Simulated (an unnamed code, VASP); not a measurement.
# MoSe2: VASP beside the unnamed code, part 2 of 3

Aim: how closely do two programs agree when they are given the same cell, functional and k mesh? The cell is taken from a series of runs on this material, whose earlier steps may have relaxed, scaled, displaced or heated it; both programs get it as it stands.

VASP 6.6.1 and the unnamed code.

So far: The starting structure; VASP: zone-centre phonons, LDA.

## Step 2: VASP: zone-centre phonons, LDA (continued)

Level of this step: LDA, no spin polarisation; plane waves and PAW (Se, Mo_sv) (VASP).

Parts of OUTCAR (step 2):

```text
ion  position               nearest neighbor table
   1  0.333  0.667  0.614-   6 2.49   6 2.49   6 2.49
   2  0.667  0.333  0.114-   5 2.49   5 2.49   5 2.49
   3  0.333  0.667  0.886-   6 2.49   6 2.49   6 2.49
   4  0.667  0.333  0.386-   5 2.49   5 2.49   5 2.49
   5  0.333  0.667  0.250-   2 2.49   4 2.49   2 2.49   4 2.49   2 2.49   4 2.49
   6  0.667  0.333  0.750-   1 2.49   3 2.49   1 2.49   3 2.49   1 2.49   3 2.49

  LATTYP: Found a hexagonal cell.
 ALAT       =     3.2118408967
 C/A-ratio  =     3.8140287434

 Subroutine GETGRP returns: Found 24 space group operations
 (whereof 12 operations were pure point group operations)

The static configuration has the point symmetry D_3d.
 The point group associated with its full space group is D_6h.

 Found     38 irreducible k-points:

   k-points           NKPTS =     38   k-points in BZ     NKDIM =     38   number of bands    NBANDS=     32

   dimension x,y,z NGX =    24 NGY =   24 NGZ =   90
   dimension x,y,z NGXF=    48 NGYF=   48 NGZF=  180

   ENCUT  =  500.0 eV  36.75 Ry    6.06 a.u.   5.86  5.86 22.33*2*pi/ulx,y,z

   NELECT =      52.0000    total number of electrons

 k-points in reciprocal lattice and weights: Automatic mesh
   0.00000000  0.00000000  0.00000000       0.002
   0.08333333 -0.00000000  0.00000000       0.014
   0.16666667 -0.00000000  0.00000000       0.014
   0.25000000 -0.00000000  0.00000000       0.014
   0.33333333  0.00000000  0.00000000       0.014
   0.41666667  0.00000000  0.00000000       0.014
   0.50000000 -0.00000000  0.00000000       0.007
   0.08333333  0.08333333  0.00000000       0.014
   0.16666667  0.08333333  0.00000000       0.028
[...]
0.33333333  0.25000000  0.33333333       0.056
   0.33333333  0.33333333  0.33333333       0.009

 average (electrostatic) potential at core
       1 -56.9131       2 -56.9131       3 -56.9131       4 -56.9131       5 -74.1373
       6 -74.1373

  Total        2.9306022      2.9306022      3.0423392      0.0000000      0.0000000      0.0000000
[...]
2    -0.00000    -1.93308    -0.00000
    3    -0.00000     0.00000    -1.45596

 Eigenvectors and eigenvalues of the dynamical matrix
 ----------------------------------------------------

   1 f  =   10.948640 THz    68.792333 2PiTHz  365.207315 cm-1    45.279916 meV
             X         Y         Z           dx          dy          dz
      0.000000  1.854357  7.525440    -0.000000    0.000000   -0.310879
      1.605920  0.927179  1.400413    -0.000000    0.000000    0.310879
      0.000000  1.854357 10.849640    -0.000000    0.000000   -0.310879
      1.605920  0.927179  4.724613    -0.000000    0.000000    0.310879
      0.000000  1.854357  3.062513     0.000000   -0.000000   -0.553812
      1.605920  0.927179  9.187540     0.000000   -0.000000    0.553812

   2 f  =   10.775727 THz    67.705892 2PiTHz  359.439574 cm-1    44.564807 meV
             X         Y         Z           dx          dy          dz
      0.000000  1.854357  7.525440    -0.000000   -0.000000    0.307446
      1.605920  0.927179  1.400413    -0.000000   -0.000000    0.307446
      0.000000  1.854357 10.849640    -0.000000   -0.000000    0.307446
      1.605920  0.927179  4.724613    -0.000000   -0.000000    0.307446
      0.000000  1.854357  3.062513     0.000000    0.000000   -0.557632
      1.605920  0.927179  9.187540     0.000000    0.000000   -0.557632

   3 f  =    8.838090 THz    55.531359 2PiTHz  294.806958 cm-1    36.551388 meV
             X         Y         Z           dx          dy          dz
      0.000000  1.854357  7.525440     0.287186    0.109565    0.000000
      1.605920  0.927179  1.400413     0.287186    0.109565   -0.000000
      0.000000  1.854357 10.849640     0.287186    0.109565   -0.000000
      1.605920  0.927179  4.724613     0.287186    0.109565    0.000000
      0.000000  1.854357  3.062513    -0.521075   -0.198797   -0.000000
      1.605920  0.927179  9.187540    -0.521075   -0.198797    0.000000

   4 f  =    8.838090 THz    55.531359 2PiTHz  294.806958 cm-1    36.551388 meV
             X         Y         Z           dx          dy          dz
      0.000000  1.854357  7.525440    -0.109565    0.287186   -0.000000
      1.605920  0.927179  1.400413    -0.109565    0.287186   -0.000000
      0.000000  1.854357 10.849640    -0.109565    0.287186   -0.000000
      1.605920  0.927179  4.724613    -0.109565    0.287186    0.000000
      0.000000  1.854357  3.062513     0.198797   -0.521075    0.000000
      1.605920  0.927179  9.187540     0.198797   -0.521075   -0.000000

   5 f  =    8.820965 THz    55.423760 2PiTHz  294.235735 cm-1    36.480565 meV
             X         Y         Z           dx          dy          dz
      0.000000  1.854357  7.525440     0.286255    0.109208    0.000000
      1.605920  0.927179  1.400413    -0.286255   -0.109208    0.000000
      0.000000  1.854357 10.849640     0.286255    0.109208    0.000000
      1.605920  0.927179  4.724613    -0.286255   -0.109208   -0.000000
      0.000000  1.854357  3.062513     0.522100    0.199185   -0.000000
      1.605920  0.927179  9.187540    -0.522100   -0.199185    0.000000

   6 f  =    8.820965 THz    55.423760 2PiTHz  294.235735 cm-1    36.480565 meV
             X         Y         Z           dx          dy          dz
      0.000000  1.854357  7.525440    -0.109208    0.286255   -0.000000
      1.605920  0.927179  1.400413     0.109208   -0.286255    0.000000
      0.000000  1.854357 10.849640    -0.109208    0.286255   -0.000000
      1.605920  0.927179  4.724613     0.109208   -0.286255   -0.000000
      0.000000  1.854357  3.062513    -0.199185    0.522100    0.000000
      1.605920  0.927179  9.187540     0.199185   -0.522100   -0.000000

   7 f  =    7.695454 THz    48.351960 2PiTHz  256.692699 cm-1    31.825824 meV
             X         Y         Z           dx          dy          dz
      0.000000  1.854357  7.525440    -0.000000    0.000000    0.500000
      1.605920  0.927179  1.400413     0.000000    0.000000    0.500000
      0.000000  1.854357 10.849640    -0.000000   -0.000000   -0.500000
      1.605920  0.927179  4.724613     0.000000    0.000000   -0.500000
      0.000000  1.854357  3.062513    -0.000000   -0.000000   -0.000000
      1.605920  0.927179  9.187540     0.000000   -0.000000   -0.000000

   8 f  =    7.439072 THz    46.741071 2PiTHz  248.140746 cm-1    30.765518 meV
             X         Y         Z           dx          dy          dz
      0.000000  1.854357  7.525440     0.000000    0.000000    0.500000
      1.605920  0.927179  1.400413    -0.000000   -0.000000   -0.500000
      0.000000  1.854357 10.849640     0.000000   -0.000000   -0.500000
      1.605920  0.927179  4.724613    -0.000000   -0.000000    0.500000
      0.000000  1.854357  3.062513     0.000000    0.000000    0.000000
      1.605920  0.927179  9.187540    -0.000000    0.000000    0.000000

   9 f  =    5.286780 THz    33.217819 2PiTHz  176.347999 cm-1    21.864355 meV
             X         Y         Z           dx          dy          dz
      0.000000  1.854357  7.525440     0.467157    0.178225    0.000000
      1.605920  0.927179  1.400413     0.467157    0.178225   -0.000000
      0.000000  1.854357 10.849640    -0.467157   -0.178225   -0.000000
      1.605920  0.927179  4.724613    -0.467157   -0.178225    0.000000
      0.000000  1.854357  3.062513    -0.000000    0.000000   -0.000000
      1.605920  0.927179  9.187540    -0.000000    0.000000   -0.000000

  10 f  =    5.286780 THz    33.217819 2PiTHz  176.347999 cm-1    21.864355 meV
             X         Y         Z           dx          dy          dz
      0.000000  1.854357  7.525440    -0.178225    0.467157   -0.000000
      1.605920  0.927179  1.400413    -0.178225    0.467157    0.000000
      0.000000  1.854357 10.849640     0.178225   -0.467157    0.000000
      1.605920  0.927179  4.724613     0.178225   -0.467157   -0.000000
      0.000000  1.854357  3.062513     0.000000    0.000000    0.000000
      1.605920  0.927179  9.187540     0.000000   -0.000000    0.000000

  11 f  =    5.170222 THz    32.485462 2PiTHz  172.460037 cm-1    21.382310 meV
             X         Y         Z           dx          dy          dz
      0.000000  1.854357  7.525440    -0.467157   -0.178226    0.000000
      1.605920  0.927179  1.400413     0.467157    0.178226    0.000000
      0.000000  1.854357 10.849640     0.467157    0.178226    0.000000
      1.605920  0.927179  4.724613    -0.467157   -0.178226    0.000000
      0.000000  1.854357  3.062513     0.000000    0.000000    0.000000
      1.605920  0.927179  9.187540    -0.000000    0.000000    0.000000

  12 f  =    5.170222 THz    32.485462 2PiTHz  172.460037 cm-1    21.382310 meV
             X         Y         Z           dx          dy          dz
      0.000000  1.854357  7.525440    -0.178226    0.467157   -0.000000
      1.605920  0.927179  1.400413     0.178226   -0.467157    0.000000
      0.000000  1.854357 10.849640     0.178226   -0.467157    0.000000
      1.605920  0.927179  4.724613    -0.178226    0.467157    0.000000
      0.000000  1.854357  3.062513    -0.000000   -0.000000    0.000000
      1.605920  0.927179  9.187540     0.000000   -0.000000    0.000000

  13 f  =    2.092912 THz    13.150153 2PiTHz   69.812027 cm-1     8.655584 meV
             X         Y         Z           dx          dy          dz
      0.000000  1.854357  7.525440     0.000000   -0.000000   -0.391604
      1.605920  0.927179  1.400413    -0.000000    0.000000    0.391604
      0.000000  1.854357 10.849640     0.000000   -0.000000   -0.391604
      1.605920  0.927179  4.724613    -0.000000    0.000000    0.391604
      0.000000  1.854357  3.062513    -0.000000    0.000000    0.439650
      1.605920  0.927179  9.187540     0.000000   -0.000000   -0.439650
    [... 43 further lines ...]
      0.000000  1.854357  3.062513    -0.000000   -0.000000    0.434794
      1.605920  0.927179  9.187540    -0.000000   -0.000000    0.434794

 MACROSCOPIC STATIC DIELECTRIC TENSOR IONIC CONTRIBUTION
 ------------------------------------------------------
           0.647830     0.000000     0.000000
           0.000000     0.647830    -0.000000
           0.000000    -0.000000     0.247227
 ------------------------------------------------------

 ELASTIC MODULI CONTR FROM IONIC RELAXATION (kBar)
 Direction    XX          YY          ZZ          XY          YZ          ZX
 --------------------------------------------------------------------------------
 XX        -432.9023   -232.8884   -841.2632     -0.0000      0.0000      0.0000
 YY        -232.8884   -432.9023   -841.2632     -0.0000      0.0000      0.0000
 ZZ        -841.2632   -841.2632  -2125.9646     -0.0000      0.0000      0.0000
 XY          -0.0000     -0.0000     -0.0000   -100.0070      0.0000      0.0000
 YZ          -0.0000      0.0000      0.0000     -0.0000  -1220.6124     -0.0000
 ZX           0.0000      0.0000      0.0000     -0.0000     -0.0000  -1013.1130
 --------------------------------------------------------------------------------

 PIEZOELECTRIC TENSOR IONIC CONTR  for field in x, y, z        (C/m^2)
          XX          YY          ZZ          XY          YZ          ZX
  --------------------------------------------------------------------------------
  x     0.00000    -0.00000     0.00000     0.00000     0.00000    -0.00000
  y     0.00000     0.00000     0.00000    -0.00000     0.00000    -0.00000
  z     0.00000    -0.00000     0.00000    -0.00000    -0.00000    -0.00000
```

This run has no spin polarisation, so a moment on Mo, if there is one, isn't seen.

[end of part 2 of 3]

[Lines on the potential files, build, host, timing and source positions are cut from VASP's logs without a mark.]

[Logs are printed without paths, hosts, clocks, repeated set-up lines and the standing remarks that a program may print on its own settings, such as how far it seeks lower states.]

[Hosts, paths, dates, database ids (printed as entryN), source tags and the programs' standing remarks are cut or masked in the printed files.]

[VASP runs that did not converge can be left out without a line of their own.]
